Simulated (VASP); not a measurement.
# SrCd (Pm-3m) in VASP: a series of runs

Runs on SrCd. Level: PBEsol. Tasks: single point.

All numbers are computed with VASP 6.6.1; they aren't measurements. Logs are shortened: lines on timing, memory, paths and dates and some standing lists are left out, and cuts for length are marked.

### 1 The crystal as given

It takes space group Pm-3m (No. 221, cubic). Conventional cell: a = 3.865 Å, b = 3.865 Å, c = 3.865 Å, α = 90.00°, β = 90.00°, γ = 90.00°. Sr (site symmetry m-3m) is surrounded by 8 Cd at 3.35 Å. Cd (site symmetry m-3m) is surrounded by 8 Sr at 3.35 Å.

### 2 Single point, PBEsol

INCAR

```
SYSTEM = SrCd
PREC     = Accurate       ! precision mode
ENCUT    = 520            ! plane-wave cutoff, eV
EDIFF    = 1E-6           ! SCF threshold, eV
ISMEAR   = 1              ! smearing method
SIGMA    = 0.1            ! smearing width, eV
LREAL    = .FALSE.        ! projectors in reciprocal space
LASPH    = .TRUE.         ! aspherical terms in the spheres
NELM     = 80             ! most SCF steps
ALGO     = Normal         ! electronic algorithm
ISIF     = 2              ! what is computed and relaxed
LWAVE    = .FALSE.        ! write WAVECAR
LCHARG   = .TRUE.         ! write CHGCAR
GGA      = PS             ! functional
LELF     = .TRUE.         ! ELF
LVHAR    = .TRUE.       
NBANDS   = 18             ! bands
```

KPOINTS

```
regular mesh
0
G
  7 7 7
  0 0 0
```

POSCAR

```
SrCd
1.0
    3.8648540066      0.0000000000      0.0000000000
    0.0000000000      3.8648540066      0.0000000000
    0.0000000000      0.0000000000      3.8648540066
Sr Cd
1 1
Direct
    0.5000000000      0.5000000000      0.5000000000
    0.0000000000      0.0000000000      0.0000000000
```

Potentials or basis: VASP PAW PBE potentials, release 64 (Sr_sv, Cd).

Run with:

```console
$ cat potpaw_PBE.64/Sr_sv/POTCAR potpaw_PBE.64/Cd/POTCAR > POTCAR
$ mpirun -np 1 vasp_std > vasp.out
```

OUTCAR:

```text
SYSTEM = SrCd
   PREC = Accurate
   ENCUT = 520
   EDIFF = 1E-6
   ISMEAR = 1
   LREAL = .FALSE.
   LASPH = .TRUE.
   NELM = 80
   ISIF = 2
   GGA = PS

 ion  position               nearest neighbor table
   1  0.500  0.500  0.500-   2 3.35   2 3.35   2 3.35   2 3.35   2 3.35   2 3.35   2 3.35   2 3.35

   2  0.000  0.000  0.000-   1 3.35   1 3.35   1 3.35   1 3.35   1 3.35   1 3.35   1 3.35   1 3.35

  LATTYP: Found a simple cubic cell.
 ALAT       =     3.8648540066

  Lattice vectors:

 A1 = (   3.8648540066,   0.0000000000,   0.0000000000)
 A2 = (   0.0000000000,   3.8648540066,   0.0000000000)
 A3 = (   0.0000000000,   0.0000000000,   3.8648540066)

Analysis of symmetry for initial positions (statically):
=====================================================================
 Subroutine PRICEL returns:
 Original cell was already a primitive cell.

 Routine SETGRP: Setting up the symmetry group for a
 simple cubic supercell.

 Subroutine GETGRP returns: Found 48 space group operations
 (whereof 48 operations were pure point group operations)
 out of a pool of 48 trial point group operations.

The static configuration has the point symmetry O_h .

Analysis of symmetry for dynamics (positions and initial velocities):
=====================================================================
 Subroutine PRICEL returns:
 Original cell was already a primitive cell.

 Routine SETGRP: Setting up the symmetry group for a
 simple cubic supercell.

 Subroutine GETGRP returns: Found 48 space group operations
 (whereof 48 operations were pure point group operations)
 out of a pool of 48 trial point group operations.

The dynamic configuration has the point symmetry O_h .

 Subroutine INISYM returns: Found 48 space group operations
 (whereof 48 operations are pure point group operations),
 and found     1 'primitive' translations

----------------------------------------------------------------------------------------

                                     Primitive cell

  volume of cell :      57.7297

  direct lattice vectors                    reciprocal lattice vectors
     3.864854007  0.000000000  0.000000000     0.258741986  0.000000000  0.000000000
     0.000000000  3.864854007  0.000000000     0.000000000  0.258741986  0.000000000
     0.000000000  0.000000000  3.864854007     0.000000000  0.000000000  0.258741986

  length of vectors
     3.864854007  3.864854007  3.864854007     0.258741986  0.258741986  0.258741986

  position of ions in fractional coordinates (direct lattice)
     0.500000000  0.500000000  0.500000000
     0.000000000  0.000000000  0.000000000

  ion indices of the primitive-cell ions
   primitive index   ion index
                 1           1
                 2           2

----------------------------------------------------------------------------------------

 KPOINTS: regular mesh

Automatic generation of k-mesh.
 Grid dimensions read from file:
 generate k-points for:    7    7    7

 Generating k-lattice:

  Cartesian coordinates                     Fractional coordinates (reciprocal lattice)
     0.036963141  0.000000000  0.000000000     0.142857143  0.000000000  0.000000000
     0.000000000  0.036963141  0.000000000     0.000000000  0.142857143  0.000000000
     0.000000000  0.000000000  0.036963141     0.000000000  0.000000000  0.142857143

  Length of vectors
     0.036963141  0.036963141  0.036963141

  Shift w.r.t. Gamma in fractional coordinates (k-lattice)
     0.000000000  0.000000000  0.000000000

 Subroutine IBZKPT returns following result:
 ===========================================

 Found     20 irreducible k-points:

 Following reciprocal coordinates:
            Coordinates               Weight
  0.000000  0.000000  0.000000      1.000000
  0.142857  0.000000  0.000000      6.000000
  0.285714  0.000000  0.000000      6.000000
  0.428571  0.000000  0.000000      6.000000
  0.142857  0.142857  0.000000     12.000000
  0.285714  0.142857  0.000000     24.000000
[... 12 lines left out ...]
  0.428571  0.428571  0.285714     24.000000
  0.428571  0.428571  0.428571      8.000000
   k-points           NKPTS =     20   k-points in BZ     NKDIM =     20   number of bands    NBANDS=     18
   number of dos      NEDOS =    301   number of ions     NIONS =      2
   total plane-waves  NPLWV =  27000
   dimension x,y,z NGX =    30 NGY =   30 NGZ =   30
   dimension x,y,z NGXF=    60 NGYF=   60 NGZF=   60
   ions per type =               1   1
   NGX,Y,Z   is equivalent  to a cutoff of  12.90, 12.90, 12.90 a.u.
   NGXF,Y,Z  is equivalent  to a cutoff of  25.81, 25.81, 25.81 a.u.
 SYSTEM =  SrCd
   PREC   = accura    normal or accurate (medium, high low for compatibility)
   ISTART =      0    job   : 0-new  1-cont  2-samecut
   ICHARG =      2    charge: 1-file 2-atom 10-const
   ISPIN  =      1    spin polarized calculation?
   LNONCOLLINEAR =      F non collinear calculations
   LSORBIT =      F    spin-orbit coupling
   LASPH  =      T    aspherical Exc in radial PAW
   ENCUT  =  520.0 eV  38.22 Ry    6.18 a.u.   7.19  7.19  7.19*2*pi/ulx,y,z
   NELM   =     80;   NELMIN=  2; NELMDL= -5     # of ELM steps
   EDIFF  = 0.1E-05   stopping-criterion for ELM
   LREAL  =      F    real-space projection
   EDIFFG = 0.1E-04   stopping-criterion for IOM
   NSW    =      0    number of steps for IOM
   IBRION =     -1    ionic relax: 0-MD 1-quasi-New 2-CG
   NFREE  =      0    steps in history (QN), initial steepest desc. (CG)
   ISIF   =      2    stress and relaxation
   ISYM   =      2    0-nonsym 1-usesym 2-fastsym
   POTIM  = 0.5000    time-step for ionic-motion
   TEBEG  =    0.0;   TEEND  =   0.0 temperature during run
   PSTRESS=    0.0 pullay stress
   NELECT =      22.0000    total number of electrons
   NUPDOWN=      -1.0000    fix difference up-down
   EMIN   =  10.00;   EMAX   =-10.00  energy-range for DOS
   EFERMI =   0.00;   METHOD = LEGACY
   ISMEAR =     1;   SIGMA  =   0.10  broadening in eV -4-tet -1-fermi 0-gaus
   EFERMI_NEDOS =   21; number of points for ismear=-14 and -15
   IALGO  =     38    algorithm
   IMIX   =      4    mixing-type and parameters
     AMIX     =   0.40;   BMIX     =  1.00
     AMIX_MAG =   1.60;   BMIX_MAG =  1.00
  volume/ion in A,a.u.               =      28.86       194.79
  Fermi-wavevector in a.u.,A,eV,Ry     =   1.186905  2.242925 19.167119  1.408744
  Thomas-Fermi vector in A             =   2.323068
   LORBIT       =      0    0 simple, 1 ext, 2 COOP (PROOUT), +10 PAW based schemes
   GGA     = PS    functional components
   LHFCALC =     F    Hartree Fock is set to
   AEXX    =    0.0000 exact exchange contribution
   IVDW    =     0    specifies the selected vdW correction
   LEPSILON=     F    determine dielectric tensor
   LRPA    =     F    only Hartree local field effects (RPA)
 non-spin polarized calculation
 Methfessel and Paxton  Order N= 1 SIGMA  =   0.10
  energy-cutoff  :      520.00
  volume of cell :       57.73
 maximum number of plane-waves:      1571
 NGX is ok and might be reduce to    30
   NGX = 15   NGY = 15   NGZ = 15

 number of electron      21.9999994 magnetization

 Free energy of the ion-electron system (eV)
  ---------------------------------------------------
  ext. energy  EPLUGINS =         0.00000000
  ---------------------------------------------------
  free energy    TOTEN  =        -3.60391001 eV

  energy without entropy =       -3.60353986  energy(sigma->0) =       -3.60378663

 E-fermi :   2.6199     XC(G=0):  -9.7425

 val. band max:        2.5647068027   @ k =   0.4286   0.4286   0.1429
 cond. band min:       2.6714108888   @ k =   0.2857   0.2857   0.1429
 fundamental gap:      0.1067040861
 Fermi energy:         2.6198590521

 k-point     1 :       0.0000    0.0000    0.0000
  band No.  band energies     occupation
      1     -32.7940      2.00000
      2     -14.7498      2.00000
      3     -14.7498      2.00000
      4     -14.7498      2.00000
      5      -6.1136      2.00000
      6      -6.1136      2.00000
[... 10 lines left out ...]
     17       8.3007      0.00000
     18       8.3007      0.00000

 k-point     2 :       0.1429    0.0000    0.0000
  band No.  band energies     occupation
      1     -32.7902      2.00000
      2     -14.8168      2.00000
      3     -14.7453      2.00000
      4     -14.7453      2.00000
      5      -6.1059      2.00000
      6      -6.0696      2.00000
[... 10 lines left out ...]
     17       9.1573      0.00000
     18       9.1573      0.00000

 k-point     3 :       0.2857    0.0000    0.0000
  band No.  band energies     occupation
      1     -32.7818      2.00000
      2     -14.9626      2.00000
      3     -14.7352      2.00000
      4     -14.7352      2.00000
      5      -6.0887      2.00000
      6      -5.9713      2.00000
[... 10 lines left out ...]
     17      10.5185      0.00000
     18      10.5185      0.00000

 k-point     4 :       0.4286    0.0000    0.0000
  band No.  band energies     occupation
      1     -32.7750      2.00000
      2     -15.0752      2.00000
      3     -14.7270      2.00000
      4     -14.7270      2.00000
      5      -6.0749      2.00000
      6      -5.9356      2.00000
[... 291 lines left out ...]
      4     -14.8924      2.00000
      5      -6.0401      2.00000
      6      -5.9769      2.00000
[... 10 lines left out ...]
     17       9.9014      0.00000
     18      11.4552      0.00000

 k-point    19 :       0.4286    0.4286    0.2857
  band No.  band energies     occupation
      1     -32.7457      2.00000
      2     -14.9945      2.00000
      3     -14.9929      2.00000
      4     -14.8813      2.00000
      5      -6.0371      2.00000
      6      -5.9895      2.00000
[... 10 lines left out ...]
     17       9.9457      0.00000
     18      10.6591      0.00000

 k-point    20 :       0.4286    0.4286    0.4286
  band No.  band energies     occupation
      1     -32.7394      2.00000
      2     -14.9823      2.00000
      3     -14.9818      2.00000
      4     -14.9818      2.00000
      5      -6.0085      2.00000
      6      -5.9899      2.00000
[... 10 lines left out ...]
     17      10.2611      0.00000
     18      10.2611      0.00000

------------------------ aborting loop because EDIFF is reached ----------------------------------------

  FORCE on cell =-STRESS in cart. coord.  units (eV):
  Direction    XX          YY          ZZ          XY          YZ          ZX
  --------------------------------------------------------------------------------------
  -------------------------------------------------------------------------------------
  Total        1.2430025      1.2430025      1.2430025      0.0000000      0.0000000      0.0000000
  in kB       34.4971576     34.4971576     34.4971576      0.0000000      0.0000000      0.0000000
  external PRESSURE =      34.4971576 kB  Pullay stress =       0.0000000 kB

 VOLUME and BASIS-vectors are now :
 -----------------------------------------------------------------------------
  energy-cutoff  :      520.00
  volume of cell :       57.73
      direct lattice vectors                 reciprocal lattice vectors
     3.864854007  0.000000000  0.000000000     0.258741986  0.000000000  0.000000000
     0.000000000  3.864854007  0.000000000     0.000000000  0.258741986  0.000000000
     0.000000000  0.000000000  3.864854007     0.000000000  0.000000000  0.258741986

 POSITION                                       TOTAL-FORCE (eV/Angst)
 -----------------------------------------------------------------------------------
      1.93243      1.93243      1.93243         0.000000      0.000000      0.000000
      0.00000      0.00000      0.00000         0.000000      0.000000      0.000000
 -----------------------------------------------------------------------------------
    total drift:                                0.000000      0.000000     -0.000000

  FREE ENERGIE OF THE ION-ELECTRON SYSTEM (eV)
  ---------------------------------------------------
  free  energy   TOTEN  =        -3.6039100150 eV

  energy  without entropy=       -3.6035398593  energy(sigma->0) =       -3.60378663
```

Wall time 38 s (1 thread of AMD EPYC 7R13, shared host); peak memory 0.15 GiB.

What came out:

* Free energy: -3.6039 eV
* Pressure: 3.4 GPa
* Band gap on the k mesh: none (metal or under the smearing width)

Caveat: the PAW data sets were made with another functional, which shifts forces and pressure a little.

### 3 Single point, PBEsol

This run uses another cell than the first one, of 29.67 Å³/atom, 1.028 times its volume.

Edit INCAR of step 2 so:

```diff
@@ -3,3 +3,3 @@
 ENCUT    = 520            ! plane-wave cutoff, eV
-EDIFF    = 1E-6           ! SCF threshold, eV
+EDIFF    = 1E-7           ! SCF threshold, eV
 ISMEAR   = 1              ! smearing method
@@ -8,3 +8,3 @@
 LASPH    = .TRUE.         ! aspherical terms in the spheres
-NELM     = 80             ! most SCF steps
+NELM     = 100            ! most SCF steps
 ALGO     = Normal         ! electronic algorithm
```

KPOINTS

```
Automatic mesh
0
G
  7 7 7
  0 0 0
```

POSCAR

```
SrCd
1.0
    3.9003133635      0.0000000000      0.0000000000
    0.0000000000      3.9003133635      0.0000000000
    0.0000000000      0.0000000000      3.9003133635
Sr Cd
1 1
Direct
    0.5000000000      0.5000000000      0.5000000000
    0.0000000000      0.0000000000      0.0000000000
```

Potentials or basis: VASP PAW PBE potentials, release 64 (Sr_sv, Cd).

Run with:

```console
$ cat potpaw_PBE.64/Sr_sv/POTCAR potpaw_PBE.64/Cd/POTCAR > POTCAR
$ mpirun -np 1 vasp_std > vasp.out
```

It took 43 s on 1 thread of AMD EPYC 7R13, shared host; peak memory 0.15 GiB.

Results (log left out):

* Free energy: -3.6330 eV
* Pressure: 2.4 GPa
* Band gap on the k mesh: none (metal or under the smearing width)

Levels at points of the mesh, in eV from the Fermi level:
```tsv
k point	band 7	band 8	band 9	band 10	band 11	band 12	band 13	band 14	band 15	band 16
(0.00, 0.00, 0.00)	-8.50	-8.50	-8.50	-6.04	1.35	1.35	4.34	4.34	4.34	5.57
```

Caveat: the PAW data sets were made with another functional, which shifts forces and pressure a little.

### 4 Single point, PBEsol

This run uses another cell than the first one, of 30.47 Å³/atom, 1.056 times its volume.

INCAR

```
SYSTEM = SrCd
ALGO     = Normal         ! electronic algorithm
EDIFF    = 1E-6           ! SCF threshold, eV
ENCUT    = 520            ! plane-wave cutoff, eV
GGA      = PS             ! functional
ISIF     = 2              ! what is computed and relaxed
ISMEAR   = 1              ! smearing method
LASPH    = .TRUE.         ! aspherical terms in the spheres
LCHARG   = .FALSE.        ! write CHGCAR
LREAL    = .FALSE.        ! projectors in reciprocal space
LWAVE    = .FALSE.        ! write WAVECAR
NBANDS   = 18             ! bands
NELM     = 100            ! most SCF steps
PREC     = Accurate       ! precision mode
SIGMA    = 0.1            ! smearing width, eV
```

KPOINTS

```
k-points
0
G
  7 7 7
  0 0 0
```

POSCAR

```
SrCd
1.0
    3.9351394327      0.0000000000      0.0000000000
    0.0000000000      3.9351394327      0.0000000000
    0.0000000000      0.0000000000      3.9351394327
Sr Cd
1 1
Direct
    0.5000000000      0.5000000000      0.5000000000
    0.0000000000      0.0000000000      0.0000000000
```

Run with:

```console
$ cat potpaw_PBE.64/Sr_sv/POTCAR potpaw_PBE.64/Cd/POTCAR > POTCAR
$ mpirun -np 1 vasp_std > vasp.out
```

It took 37 s on 1 thread of AMD EPYC 7R13, shared host; peak memory 0.15 GiB.

The run converged. Its results:

| Item | Value |
| --- | --- |
| Free energy | -3.6518 eV |
| Pressure | 1.4 GPa |
| Band gap on the k mesh | none (metal or under the smearing width) |

Levels at points of the mesh, in eV from the Fermi level:
| k point | band 8 | band 9 | band 10 | band 11 | band 12 | band 13 | band 14 | band 15 |
| --- | --- | --- | --- | --- | --- | --- | --- | --- |
| (0.00, 0.00, 0.00) | -8.47 | -8.47 | -5.96 | 1.36 | 1.36 | 4.24 | 4.24 | 4.24 |

Caveat: the PAW data sets were made with another functional, which shifts forces and pressure a little.

### 5 Single point, PBEsol

This run uses another cell than the first one, of 31.27 Å³/atom, 1.083 times its volume.

INCAR

```
  PREC = Accurate
  ENCUT = 520
  EDIFF = 1E-6
  ISMEAR = 1
  SIGMA = 0.1
  LREAL = F
  LASPH = T
  NELM = 80
  ALGO = Normal
  ISIF = 2
  LWAVE = F
  LCHARG = F
  GGA = PS
  NBANDS = 18
```

KPOINTS

```
Automatic mesh
0
Gamma
  7 7 7
```

POSCAR

```
SrCd
1.0
    3.9693597541      0.0000000000      0.0000000000
    0.0000000000      3.9693597541      0.0000000000
    0.0000000000      0.0000000000      3.9693597541
Sr Cd
1 1
Direct
    0.5000000000      0.5000000000      0.5000000000
    0.0000000000      0.0000000000      0.0000000000
```

Run with:

```console
$ cat potpaw_PBE.64/Sr_sv/POTCAR potpaw_PBE.64/Cd/POTCAR > POTCAR
$ mpirun -np 1 vasp_std > vasp.out
```

It took 35 s on 1 thread of AMD EPYC 7R13, shared host; peak memory 0.15 GiB.

Results (log left out):

```yaml
Free_energy: -3.6614 eV
Pressure: 0.5 GPa
Band_gap_on_the_k_mesh: none (metal or under the smearing width)
```

Levels at points of the mesh, in eV from the Fermi level:
```
           k point  band 7  band 8  band 9  band 10  band 11  band 12  band 13  band 14  band 15  band 16
(0.00, 0.00, 0.00)   -8.44   -8.44   -8.44    -5.87     1.37     1.37     4.14     4.14     4.14     5.37
```

Caveat: the PAW data sets were made with another functional, which shifts forces and pressure a little.

### 6 Overview

```tsv
cell	gap on the mesh (eV)	pressure (GPa)
Pm-3m, 28.86 Å³/atom	none	3.4
Pm-3m, 29.67 Å³/atom	none	2.4
Pm-3m, 30.47 Å³/atom	none	1.4
Pm-3m, 31.27 Å³/atom	none	0.5
```

Alike in all rows: task single point; level PBEsol; potentials or basis VASP PAW PBE potentials, release 64 (Sr_sv, Cd); no spin polarisation; k mesh 7 × 7 × 7; cutoff (eV) 520; smearing methfessel-paxton 0.1 eV.

Every run on the cell as given and a fine mesh finds a metal.

Caveats: the PAW data sets were made with another functional, which shifts forces and pressure a little.

Absolute energies hang on the potentials; compare differences alone.
